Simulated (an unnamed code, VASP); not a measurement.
# Cross-check of AlAs between VASP and the unnamed code

Aim: how closely do two programs agree when they are given the same cell, functional and k mesh? The cell is taken from a series of runs on this material, whose earlier steps may have relaxed, scaled, displaced or heated it; both programs get it as it stands.

Main program and level: unnamed code; plane waves, with VASP 6.6.1 beside it; PBE.

### 1. Starting point

It takes space group R3m (No. 160, trigonal). Conventional cell: a = 3.929 Å, b = 3.929 Å, c = 10.075 Å, α = 90.00°, β = 90.00°, γ = 120.00°. Nearest to Al lie 4 As at 2.43 to 2.47 Å. As has 4 Al at 2.43 to 2.47 Å nearest. Farther neighbours are not listed.

Coordinates:

```cif
data_structure
_symmetry_space_group_name_H-M 'P 1'
_symmetry_Int_Tables_number 1
_cell_length_a 4.0525
_cell_length_b 4.0525
_cell_length_c 4.0525
_cell_angle_alpha 57.991
_cell_angle_beta 57.991
_cell_angle_gamma 57.991
_cell_volume 44.89
loop_
_atom_site_label
_atom_site_type_symbol
_atom_site_fract_x
_atom_site_fract_y
_atom_site_fract_z
_atom_site_occupancy
Al1 Al 0.99773 0.99773 0.99773 1
As2 As 0.75227 0.75227 0.75227 1
```

### 2. The unnamed code: zone-centre phonons, PBE

The unnamed code runs on its PAW soft_1 files.

Second derivatives magnify differences that forces hide, and they need a tight electronic threshold.

input.yaml

```yaml
crystal:
  lattice:
    - [0.0867733176, 2.86487202, 2.86487202]
    - [2.86487202, 0.0867733176, 2.86487202]
    - [2.86487202, 2.86487202, 0.0867733176]
  atoms:
    - { symbol: Al, position: [-0.0022672729, -0.0022672729, -0.0022672729] }
    - { symbol: As, position: [0.7522672729, 0.7522672729, 0.7522672729] }
kpoints:
  mp_grid: { grid: [12, 12, 12] }
hamiltonian:
  xc: pbe
  pseudopotentials: { kind: paw, paw: { folder: soft_1 } }
scf:
  occupations: { method: fixed }
output:
  eigenvalues: true
phonons:
  method: dfpt
  dielectric: true
  rigid_motions: translations
```

Launch:

```
> dft run input.yaml --threads 4 --pin off --max-ram 10240MiB --backend cpu --events-out ev --progress --plain --runs-dir out
```

Numbers of over 12 decimals in the logs are rounded to 6 here.

The log of the run:

```text
Engine: dft, x86_64-unknown-linux-gnu
Pseudopotentials: kind: paw
Pseudopotential: Al, paw, valence charge 3, recommended cutoff 420 eV (normal), soft_1/Al.paw
Pseudopotential: As, paw, valence charge 15, recommended cutoff 420 eV (normal), soft_1/As.paw
Functional definition: PBE
  parameter kappa = 0.804
  parameter beta = 0.066725
  exchange = pbe_x(kappa = kappa, mu = beta*pi^2/3)
  correlation = pbe_c(beta = beta)
Crystal: 2 atoms, lattice volume = 44.891 Å³
Basis set: ecut = 420 eV, 893 PW (Γ), exchange–correlation on 60×60×60 points (8 copies of the dense FFT grid, shifted against one another)
Bands: 13, of which v1, the nominal top of the filled ones, is band 9 counted from 1 (8 counted from 0)
Symmetry: 6 space group operations
k-points: 476 of 1728 (irreducible under 2 space group operations, time reversal used)
Non-local potential: Al, projectors of the file, l = 0: 2, l = 1: 2, l = 2: 1
Non-local potential: As, projectors of the file, l = 0: 2, l = 1: 2, l = 2: 3, l = 3: 1
PAW form: soft (Blöchl's): semilocal exchange-correlation on the pseudo side does not see the compensation charge
PAW one-centre angular grid: Al, 110 points (default); XC on 64 Gauss nodes
PAW one-centre angular grid: As, 590 points (default); XC on 64 Gauss nodes
Initial density: superposition of atomic densities (chi_scale 0.1, normalization cell, long waves kept (reshape's long-wave potential 0.00 eV rms))
Initial wavefunctions: pseudopotential atomic-orbital guess
Functional: x = pbe(κ = 0.804, μ = 0.219515), c = pbe(β = 0.066725)
SCF iter   1: F=—  HF=-5394.718138 eV  |F-HF|=—  |Δ(HF+E_count)|=         —  Δρ=3.70e-2  dr2=6.92e-1  ethr=3.10e-3  ⟨swp⟩=4.6  Hψ=31819  notcnv=0  defer=820
preconditioner: auto → none  [insulator: Δε(μ)=1.637 eV  Ē_g=10.146 eV  n_scr=14 (ndim 8)  ℏωp=15.7 eV  f_vac=0.000  ε∞_Penn≈3.4]
SCF iter   2: F=—  HF=-5394.594011 eV  |F-HF|=—  |Δ(HF+E_count)|=   1.24e-1  Δρ=1.68e-2  dr2=9.44e-2  ethr=3.10e-3  ⟨swp⟩=2.1  Hψ=11210  notcnv=0  defer=868
SCF iter   3: F=—  HF=-5394.584443 eV  |F-HF|=—  |Δ(HF+E_count)|=   9.57e-3  Δρ=4.25e-3  dr2=9.19e-3  ethr=5.25e-4  ⟨swp⟩=3.0  Hψ=11491  notcnv=0  defer=892
SCF iter   4: F=—  HF=-5394.581730 eV  |F-HF|=—  |Δ(HF+E_count)|=   2.71e-3  Δρ=8.56e-4  dr2=1.74e-4  ethr=5.11e-5  ⟨swp⟩=2.0  Hψ=11430  notcnv=0  defer=948
SCF iter   5: F=—  HF=-5394.581778 eV  |F-HF|=—  |Δ(HF+E_count)|=   4.78e-5  Δρ=1.96e-4  dr2=6.82e-6  ethr=9.67e-7  ⟨swp⟩=2.2  Hψ=8479  notcnv=0  defer=948
SCF iter   6: F=—  HF=-5394.581784 eV  |F-HF|=—  |Δ(HF+E_count)|=   6.10e-6  Δρ=2.47e-5  dr2=1.36e-7  ethr=3.79e-8  ⟨swp⟩=2.0  Hψ=7504  notcnv=0
SCF iter   7: F=—  HF=-5394.581784 eV  |F-HF|=—  |Δ(HF+E_count)|=   2.01e-7  Δρ=1.83e-6  dr2=1.71e-9  ethr=7.57e-10  ⟨swp⟩=2.0  Hψ=10472  notcnv=0
SCF iter   8: F=-5394.581784 eV  HF=-5394.581784 eV  |F-HF|=5.28e-11  |Δ(HF+E_count)|=   1.78e-9  Δρ=3.76e-7  dr2=6.66e-11  ethr=1.00e-12  ⟨swp⟩=8.1  Hψ=37712  notcnv=0
SCF 1 converged in 8 iterations: F = -5394.581784 eV  dr2 = 6.66e-11
  greatest PAW one-centre occupation: 0.999 electrons in one spin orbital (limit 2), on the As atom at site 1 (counted from 0), in its partial waves of l = 2
NSCF: frozen V_eff on 5 k-points
DFPT response loops at Γ: preconditioner auto → none (the input reference at scf.mixing.eps_inf says where Resta's filter doesn't serve); β = 0.50; Broyden in place of MSR1
── the response to a field inside a basis, on 12×12×12 k-points: an SCF that follows is theirs, and a resumed run solves both again ──
Bands: 10, of which v1, the nominal top of the filled ones, is band 9 counted from 1 (8 counted from 0)
k-points: 182 of 1728 (time reversal used)
Initial density: handed on by an earlier stage of this run
Initial wavefunctions: pseudopotential atomic-orbital guess (no wavefunctions were taken with the density)
Eigensolver: Dense (182 Hₖ)
SCF iter   1: F=—  HF=-5394.580231 eV  |F-HF|=—  |Δ(HF+E_count)|=         —  Δρ=6.84e-5  dr2=7.20e-7  ethr=1.00e-1
preconditioner: auto → none  [insulator: Δε(μ)=1.335 eV  Ē_g=7.723 eV  n_scr=14 (ndim 8)  ℏωp=15.7 eV  f_vac=0.003  ε∞_Penn≈5.1]
SCF iter   2: F=—  HF=-5394.580232 eV  |F-HF|=—  |Δ(HF+E_count)|=   1.32e-6  Δρ=3.75e-5  dr2=2.42e-7  ethr=4.00e-9
SCF iter   3: F=-5394.580233 eV  HF=-5394.580233 eV  |F-HF|=2.33e-9  |Δ(HF+E_count)|=   5.49e-7  Δρ=8.03e-6  dr2=2.20e-8  ethr=1.34e-9
SCF 1 converged in 3 iterations: F = -5394.580233 eV  dr2 = 2.20e-8
DFPT response loops at Γ: mixed as the last ones told, above
WARN: field response: ε∞ stands inside a basis, on 12×12×12 points; the force constants stand on the 12×12×12 k-mesh, whose period is 13.96 times the interband length at k = (0.0000, 0.0000, 0.0000), direct gap 1.876 eV, under 14: take them and everything formed from them as unconverged, and compare with a denser kpoints.mp_grid
SCF converged after 8 iterations
Free energy (F): -5394.581784 eV
Harris-Foulkes:  -5394.581784 eV  (|F-HF|=5.28e-11)
Internal energy: -5394.581784 eV  (E = F + TS)
E sigma→0 (E₀):  -5394.581784 eV
Fermi energy:    6.366893 eV
--- Per-component energies (eV) ---
  E_band       = -269.175774
  E_kinetic    = 121.248344
  E_local      = -2372.262739  (includes V_loc(G=0)·N_el)
  E_nonlocal   = -383.113746
  E_hartree    = 1292.150381
  E_xc         = -108.497270
  E_vxc        = -103.446589  (∫ρ·V_xc dr)
  E_paw        = -2482.977185  (= ΣΔE_a)
  E_vpaw       = -115.901697  (= ΣTr[D̂ρ^β])
  E_aug_tail   = -0.000009  (compensation charges beyond the density's cutoff)
  E_ewald      = -1461.129561
  E_smearing   = -0.000000  (= −TS)
  E_closure    = 0.000000  (closes the sum)
  Σ components = -5394.581784   (vs F -5394.581784, Δ=0.00e0)
--- Band table (eV; the first three rows and the last of 476) ---
  k-point 0: bands = [... 5 lower, -5.6971, 5.9424, 6.3669, 6.3669, 8.2428, 10.3257, 10.7250, 10.7250]
  k-point 1: bands = [... 5 lower, -5.6258, 5.5092, 5.9473, 6.2798, 8.6984, 10.5347, 10.8167, 10.8640]
  k-point 2: bands = [... 5 lower, -5.4181, 4.2124, 5.7423, 6.0683, 8.9319, 10.7590, 11.1466, 11.6589]
  k-point 475: bands = [... 5 lower, -4.3931, 0.5033, 5.6273, 5.6273, 8.8147, 11.1596, 11.1596, 14.2231]
--- Phonons (Γ-DFPT): 2 representative perturbations + reference, on 476 of 1728 k-points (Σ response iterations 6) ---
  k mesh reduced under 2 symmetry operations, with k and −k counted as one. Each operation leaves every solved perturbation unchanged. A smaller set is not considered because the run solves the response to a homogeneous field
  ASR residual: 1.137e-4 → 0.000e0 eV/Å²; symmetrization residual: 6.798e-8 eV/Å²
  ASR residual per site (eV/Å²): 1.07e-5 1.14e-4
  Γ frequencies (cm⁻¹): 0.00 0.00 0.00 357.78 365.37 365.37
  ε∞ (high-frequency dielectric tensor):
        9.307326     0.134164     0.134164
        0.134164     9.307326     0.134164
        0.134164     0.134164     9.307326
  ε⁰ (static dielectric tensor: ions relaxed, cell fixed):
       11.225193     0.261778     0.261778
        0.261778    11.225193     0.261778
        0.261778     0.261778    11.225193
  ε⁰ − ε∞ (ionic part):
        1.917867     0.127614     0.127614
        0.127614     1.917867     0.127614
        0.127614     0.127614     1.917867
  softest optical mode at Γ: 357.78 cm⁻¹; the repairs (sum rule, projections) moved no ω² at Γ by more than (0.71 cm⁻¹)²
  Born effective charges Z* (e; rows j = field, columns β = displacement):
    site 0:
         2.13438    0.05465    0.05465
         0.05465    2.13438    0.05465
         0.05465    0.05465    2.13438
    site 1:
        -2.13438   -0.05465   -0.05465
        -0.05465   -2.13438   -0.05465
        -0.05465   -0.05465   -2.13438
  Z* charge neutrality: 2.673e-3 e pre-enforcement
  solved inside a basis spanned on kpoints, on 12×12×12 k-points, its susceptibility summed on 16×16×16: ε∞ is read to err by 3.3e-2, Z* by 1.8e-2 e (field_mesh: kpoints solves on kpoints); Z* is corrected for what the basis lacks
  optical modes at Γ without the LO–TO term, one row a degenerate level:
      ω (cm⁻¹)  modes    IR ((D/Å)²/amu)
        357.78      1             5.8546
        365.37      2            10.0605
  optical modes at Γ + LO–TO along q̂ = [1.0000, 0.0000, 0.0000]:
      ω (cm⁻¹)  modes    IR ((D/Å)²/amu)
        360.25      1             5.6221
        365.37      1             5.0302
        398.50      1             5.2627
  optical modes at Γ + LO–TO along q̂ = [0.0000, 1.0000, 0.0000]:
      ω (cm⁻¹)  modes    IR ((D/Å)²/amu)
        360.25      1             5.6221
        365.37      1             5.0302
        398.50      1             5.2627
  optical modes at Γ + LO–TO along q̂ = [0.0000, 0.0000, 1.0000]:
      ω (cm⁻¹)  modes    IR ((D/Å)²/amu)
        360.25      1             5.6221
        365.37      1             5.0302
        398.50      1             5.2627
```

The job ended after 34 s (4 threads of Intel Xeon Platinum 8375C at 2.90GHz (Ice Lake), shared host; peak memory 1.2 GiB).

(Part 1 of 2 ends here.)

[Lines on the potential files, build, host, timing and source positions are cut from VASP's logs without a mark.]

[Logs are printed without paths, hosts, clocks, repeated set-up lines and the standing remarks that a program may print on its own settings, such as how far it seeks lower states.]

[Hosts, paths, dates, database ids (printed as entryN), source tags and the programs' standing remarks are cut or masked in the printed files.]

[VASP runs that did not converge can be left out without a line of their own.]
